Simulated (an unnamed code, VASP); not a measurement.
# Al2O3 (Corundum) in two plane-wave programs

Wanted: the spread between two codes on one cell, functional and k mesh. The cell is taken from a series of runs on this material, whose earlier steps may have relaxed, scaled, displaced or heated it; both programs get it as it stands.

Method: plane waves, with VASP 6.6.1 beside it; BLYP with D3(BJ), in the unnamed code.

## Step 1: The starting structure

It takes space group R-3c (No. 167, trigonal). Conventional cell: a = 4.761 Å, b = 4.761 Å, c = 12.996 Å, α = 90.00°, β = 90.00°, γ = 120.00°. Nearest to Al lie 6 O at 1.85 to 1.97 Å. Nearest to O lie 4 Al at 1.85 to 1.97 Å. Farther neighbours and most contacts between anions are not listed.

Coordinates:

```cif
data_structure
_symmetry_space_group_name_H-M 'P 1'
_symmetry_Int_Tables_number 1
_cell_length_a 5.1302
_cell_length_b 5.1302
_cell_length_c 5.1302
_cell_angle_alpha 55.287
_cell_angle_beta 55.287
_cell_angle_gamma 55.287
_cell_volume 85.02
loop_
_atom_site_label
_atom_site_type_symbol
_atom_site_fract_x
_atom_site_fract_y
_atom_site_fract_z
_atom_site_occupancy
Al1 Al 0.35216 0.35216 0.35216 1
Al2 Al 0.14784 0.14784 0.14784 1
Al3 Al 0.64784 0.64784 0.64784 1
Al4 Al 0.85216 0.85216 0.85216 1
O5 O 0.55668 0.94332 0.25000 1
O6 O 0.25000 0.55668 0.94332 1
O7 O 0.94332 0.25000 0.55668 1
O8 O 0.44332 0.05668 0.75000 1
O9 O 0.75000 0.44332 0.05668 1
O10 O 0.05668 0.75000 0.44332 1
```

## Step 2: VASP: relaxation of cell and atoms, BLYP with D3(BJ)

The relaxed volume is the usual yardstick between codes: in a stiff, nearly cubic crystal its relative difference is about their pressure difference at one cell divided by the bulk modulus.

Lines of VASP's logs that name or quote its potential files are left out.

The input, INCAR:

```
SYSTEM = Al2O3
PREC = Accurate
ENCUT = 600
EDIFF = 1E-07
NELM = 120
ISMEAR = 0
SIGMA = 0.02
LREAL = .FALSE.
ALGO = Normal
GGA = B5
ALDAX = 1
AGGAX = 1
AGGAC = 1
ALDAC = 0
IVDW = 12
VDW_S6 = 1
VDW_S8 = 2.6996
VDW_A1 = 0.4298
VDW_A2 = 4.2359
NBANDS = 34
LORBIT = 11
LWAVE = .FALSE.
LCHARG = .FALSE.
ISIF = 3
IBRION = 2
NSW = 80
EDIFFG = -0.005
LASPH = .TRUE.
GGA_COMPAT = .FALSE.
NELMIN = 4
EFERMI = MIDGAP
KPAR = 2
```

The input, POSCAR:

```
Al2O3
1.0
    2.3802500000      1.3742380000      4.3318670000
   -2.3802500000      1.3742380000      4.3318670000
    0.0000000000     -2.7484760000      4.3318670000
Al O
4 6
Direct
    0.3521599540      0.3521599540      0.3521599540
    0.1478400460      0.1478400460      0.1478400460
    0.6478400460      0.6478400460      0.6478400460
    0.8521599540      0.8521599540      0.8521599540
    0.5566799938      0.9433200062      0.2500000000
    0.2500000000      0.5566799938      0.9433200062
    0.9433200062      0.2500000000      0.5566799938
    0.4433200062      0.0566799938      0.7500000000
    0.7500000000      0.4433200062      0.0566799938
    0.0566799938      0.7500000000      0.4433200062
```

The input, KPOINTS:

```
Automatic mesh
0
Gamma
6 6 6
0 0 0
```

Potentials, in the order of the species: Al and O (PBE family, release 64).

On the command line:

```console
$ mpirun -np 2 vasp_std
```

Numbers of over 12 decimals in the logs are rounded to 6 here.

What it wrote:

```text
[banner, memory and clock lines left out]
running    2 mpi-ranks, on    1 nodes
 distrk:  each k-point on    1 cores,    2 groups
 distr:  one band on    1 cores,    1 groups

 POSCAR found type information on POSCAR AlO
 POSCAR found :  2 types and      10 ions
|                                                                             |
|               ----> ADVICE to this user running VASP <----                  |
|                                                                             |
|     You enforced a specific xc type in the INCAR file but a different       |
|     [... a line on the potential file left out ...]
|     I HOPE YOU KNOW WHAT YOU ARE DOING!                                     |
|                                                                             |

 LDA part: xc-table for (Slater(with rela. corr.)+VWN5), standard interpolation
 POSCAR, INCAR and KPOINTS ok, starting setup
 FFT: planning ... GRIDC
 FFT: planning ... GRID_SOFT
 FFT: planning ... GRID
 WAVECAR not read
 entering main loop
       N       E                     dE             d eps       ncg     rms          rms(c)
DAV:   1     0.261687585686E+03    0.26169E+03   -0.27895E+04  2176   0.151E+03
DAV:   2    -0.669489417675E+02   -0.32864E+03   -0.31769E+03  2802   0.309E+02
DAV:   3    -0.810629732714E+02   -0.14114E+02   -0.14071E+02  2814   0.662E+01
DAV:   4    -0.811791276570E+02   -0.11615E+00   -0.11610E+00  2712   0.690E+00
DAV:   5    -0.811806689878E+02   -0.15413E-02   -0.15411E-02  2750   0.794E-01    0.193E+01
DAV:   6    -0.711217148130E+02    0.10059E+02   -0.37591E+01  2614   0.331E+01    0.559E+00
DAV:   7    -0.711823905860E+02   -0.60676E-01   -0.11768E+00  2682   0.534E+00    0.332E+00
DAV:   8    -0.711843445058E+02   -0.19539E-02   -0.11616E-01  2566   0.261E+00    0.770E-01
DAV:   9    -0.711845604297E+02   -0.21592E-03   -0.26814E-02  2806   0.874E-01    0.260E-01
DAV:  10    -0.711849318101E+02   -0.37138E-03   -0.77999E-04  2514   0.172E-01    0.725E-02
DAV:  11    -0.711849301538E+02    0.16563E-05   -0.15864E-04  2708   0.799E-02    0.293E-02
DAV:  12    -0.711849316479E+02   -0.14940E-05   -0.43439E-06  2666   0.146E-02    0.107E-02
DAV:  13    -0.711849310485E+02    0.59936E-06   -0.17010E-06  2642   0.780E-03    0.352E-03
DAV:  14    -0.711849309876E+02    0.60877E-07   -0.19538E-07  1762   0.262E-03
   1 F= -.76253300E+02 E0= -.76253300E+02  d E =-.762533E+02
[...]
2 F= -.76254236E+02 E0= -.76254236E+02  d E =-.936022E-03
[...]
3 F= -.76256966E+02 E0= -.76256966E+02  d E =-.366629E-02
[...]
4 F= -.76256965E+02 E0= -.76256965E+02  d E =-.366516E-02
 curvature:  -0.27 expect dE=-0.212E-04 dE for cont linesearch -0.466E-06
 ZBRENT: accuracy reached
 trial: gam=-0.00549 g(F)=  0.784E-04 g(S)=  0.121E-05 ort = 0.155E-03 (trialstep = 0.905E+00)
 search vector abs. value=  0.783E-04
 bond charge predicted
       N       E                     dE             d eps       ncg     rms          rms(c)
DAV:   1    -0.712261573898E+02    0.38681E-04   -0.43125E-04  2198   0.118E-01    0.787E-03
DAV:   2    -0.712261585525E+02   -0.11627E-05   -0.14889E-05  2804   0.237E-02    0.397E-03
DAV:   3    -0.712261584983E+02    0.54156E-07   -0.49290E-07  2550   0.499E-03    0.148E-03
DAV:   4    -0.712261585490E+02   -0.50719E-07   -0.11863E-07  1776   0.229E-03
   5 F= -.76257011E+02 E0= -.76257011E+02  d E =-.457594E-04
 trial-energy change:   -0.000046  1 .order   -0.000045   -0.000071   -0.000019
 step:   1.2040(harm=  1.2333)  dis= 0.00116  next Energy=   -76.257014 (dE=-0.489E-04)
 reached required accuracy - stopping structural energy minimisation
```

Parts of OUTCAR (step 2):

```text
ion  position               nearest neighbor table
   1  0.352  0.352  0.352-  10 1.85   8 1.85   9 1.85   5 1.97   7 1.97   6 1.97   2 2.66   3 2.79
                             3 2.79   3 2.79   2 3.22   2 3.22   2 3.22
   2  0.148  0.148  0.148-   9 1.85   8 1.85  10 1.85   5 1.97   7 1.97   6 1.97   1 2.66   4 2.79
                             4 2.79   4 2.79   1 3.22   1 3.22   1 3.22
   3  0.648  0.648  0.648-   7 1.85   5 1.85   6 1.85   8 1.97   9 1.97  10 1.97   4 2.66   1 2.79
                             1 2.79   1 2.79   4 3.22   4 3.22   4 3.22
   4  0.852  0.852  0.852-   6 1.85   5 1.85   7 1.85   8 1.97   9 1.97  10 1.97   3 2.66   2 2.79
                             2 2.79   2 2.79   3 3.22   3 3.22   3 3.22
   5  0.557  0.943  0.250-   3 1.85   4 1.85   1 1.97   2 1.97
   6  0.250  0.557  0.943-   4 1.85   3 1.85   1 1.97   2 1.97
   7  0.943  0.250  0.557-   3 1.85   4 1.85   1 1.97   2 1.97
   8  0.443  0.057  0.750-   1 1.85   2 1.85   3 1.97   4 1.97
   9  0.750  0.443  0.057-   2 1.85   1 1.85   3 1.97   4 1.97
  10  0.057  0.750  0.443-   1 1.85   2 1.85   3 1.97   4 1.97

  LATTYP: Found a trigonal (rhomboedric) cell.
 ALAT       =     5.1302233722
 COS(alpha) =     0.5694708097

 Subroutine GETGRP returns: Found 12 space group operations
 (whereof  6 operations were pure point group operations)

The static configuration has the point symmetry S_6 .
 The point group associated with its full space group is D_3d.

 Found     32 irreducible k-points:

   k-points           NKPTS =     32   k-points in BZ     NKDIM =     32   number of bands    NBANDS=     34

   dimension x,y,z NGX =    42 NGY =   42 NGZ =   42
   dimension x,y,z NGXF=    84 NGYF=   84 NGZF=   84

   ENCUT  =  600.0 eV  44.10 Ry    6.64 a.u.  10.25 10.25 10.25*2*pi/ulx,y,z

   NELECT =      48.0000    total number of electrons

 k-points in reciprocal lattice and weights: Automatic mesh
   0.00000000  0.00000000  0.00000000       0.005
   0.16666667  0.00000000  0.00000000       0.028
   0.33333333 -0.00000000  0.00000000       0.028
   0.50000000  0.00000000  0.00000000       0.014
   0.16666667  0.16666667  0.00000000       0.028
   0.33333333  0.16666667  0.00000000       0.056
   0.50000000  0.16666667  0.00000000       0.056
  -0.33333333  0.16666667 -0.00000000       0.056
  -0.16666667  0.16666667  0.00000000       0.028
[...]
-0.33333333  0.50000000  0.33333333       0.028
   0.50000000  0.50000000  0.50000000       0.005

 Edisp (eV)   -5.03077

 average (electrostatic) potential at core
       1 -71.5680       2 -71.5680       3 -71.5680       4 -71.5680       5 -66.8425
       6 -66.8425       7 -66.8425       8 -66.8425       9 -66.8425      10 -66.8425

 E-fermi :   9.5800

 k-point     1 :       0.0000    0.0000    0.0000
  band No.  band energies     occupation
    ...
     20       5.9153      2.00000
     21       5.9153      2.00000
     22       6.3393      2.00000
     23       6.3393      2.00000
     24       6.3910      2.00000
     25      12.7690      0.00000
     26      15.7446      0.00000
     27      17.0832      0.00000
     28      18.1213      0.00000
     29      18.1213      0.00000
    ...

 k-point     2 :       0.1667    0.0000    0.0000
  band No.  band energies     occupation
    ...
     20       5.5420      2.00000
     21       5.7370      2.00000
     22       6.0589      2.00000
     23       6.3038      2.00000
     24       6.3426      2.00000
     25      13.3789      0.00000
     26      16.2314      0.00000
     27      16.7251      0.00000
     28      17.7199      0.00000
     29      17.8107      0.00000
    ...

 k-point     3 :       0.3333   -0.0000    0.0000
  band No.  band energies     occupation
    ...
     20       5.0302      2.00000
     21       5.5759      2.00000
     22       5.8593      2.00000
     23       6.1677      2.00000
     24       6.2136      2.00000
     25      14.6676      0.00000
     26      16.2760      0.00000
     27      16.6615      0.00000
     28      17.0249      0.00000
     29      17.5060      0.00000
    ...

 Edisp (eV)   -5.03085

  Total       0.02262     0.02262    -0.01612     0.00000    -0.00000     0.00000
  in kB       0.42321     0.42321    -0.30163     0.00000    -0.00000     0.00000
  external pressure =        0.18 kB  Pullay stress =        0.00 kB

  energy-cutoff  :      600.00
  volume of cell :       85.64
      direct lattice vectors                 reciprocal lattice vectors
     2.386429897  1.377805965  4.340920500     0.209517992  0.120965267  0.076788629
    -2.386429897  1.377805965  4.340920500    -0.209517992  0.120965267  0.076788629
     0.000000000 -2.755611930  4.340920500     0.000000000 -0.241930534  0.076788629

 POSITION                                       TOTAL-FORCE (eV/Angst)
 -----------------------------------------------------------------------------------
      0.00000      0.00000      4.58756        -0.000000      0.000000      0.004884
      0.00000      0.00000      1.92382        -0.000000     -0.000000     -0.004884
      0.00000      0.00000      8.43520        -0.000000      0.000000     -0.004884
      0.00000      0.00000     11.09894        -0.000000      0.000000      0.004884
     -0.92211      1.37781      7.59661        -0.002255      0.000000      0.000000
     -0.73216     -1.48747      7.59661         0.001127     -0.001953      0.000000
      1.65427      0.10966      7.59661         0.001127      0.001953      0.000000
      0.92211     -1.37781      5.42615         0.002255      0.000000      0.000000
      0.73216      1.48747      5.42615        -0.001127      0.001953      0.000000
     -1.65427     -0.10966      5.42615        -0.001127     -0.001953      0.000000
 -----------------------------------------------------------------------------------
    total drift:                                0.000000      0.000000     -0.000000

  FREE ENERGIE OF THE ION-ELECTRON SYSTEM (eV)
  ---------------------------------------------------
  free  energy   TOTEN  =       -76.2570108489 eV

  energy  without entropy=      -76.2570108489  energy(sigma->0) =      -76.25701085

 reached required accuracy - stopping structural energy minimisation

 total charge
# of ion       s       p       d       tot
------------------------------------------
    1        0.300   0.391   0.000   0.691
    2        0.300   0.391   0.000   0.691
    3        0.300   0.391   0.000   0.691
    4        0.300   0.391   0.000   0.691
    5        1.537   3.665   0.000   5.202
    6        1.537   3.665   0.000   5.202
    7        1.537   3.665   0.000   5.202
    8        1.537   3.665   0.000   5.202
    9        1.537   3.665   0.000   5.202
   10        1.537   3.665   0.000   5.202
--------------------------------------------------
tot         10.422  23.552   0.000  33.974

[... 3 further parts left out ...]
```

CONTCAR:

```
Al2O3
   1.00000000000000
     2.3864298967612103    1.3778059652281593    4.3409204995202346
    -2.3864298967612103    1.3778059652281593    4.3409204995202346
     0.0000000000000000   -2.7556119304563187    4.3409204995202346
  Al              O
     4     6
Direct
     0.3522725974242539    0.3522725974242539    0.3522725974242539
     0.1477274025757462    0.1477274025757462    0.1477274025757462
     0.6477274025757461    0.6477274025757461    0.6477274025757461
     0.8522725974242539    0.8522725974242539    0.8522725974242539
     0.5568021624638255    0.9431978375361745    0.2500000000000000
     0.2500000000000086    0.5568021624638341    0.9431978375361573
     0.9431978375361659    0.2499999999999914    0.5568021624638427
     0.4431978375361745    0.0568021624638255    0.7500000000000000
     0.7499999999999915    0.4431978375361659    0.0568021624638427
     0.0568021624638341    0.7500000000000085    0.4431978375361573
```

[end of part 1 of 2]

[Lines on the potential files, build, host, timing and source positions are cut from VASP's logs without a mark.]

[Logs are printed without paths, hosts, clocks, repeated set-up lines and the standing remarks that a program may print on its own settings, such as how far it seeks lower states.]

[Hosts, paths, dates, database ids (printed as entryN), source tags and the programs' standing remarks are cut or masked in the printed files.]

[VASP runs that did not converge can be left out without a line of their own.]
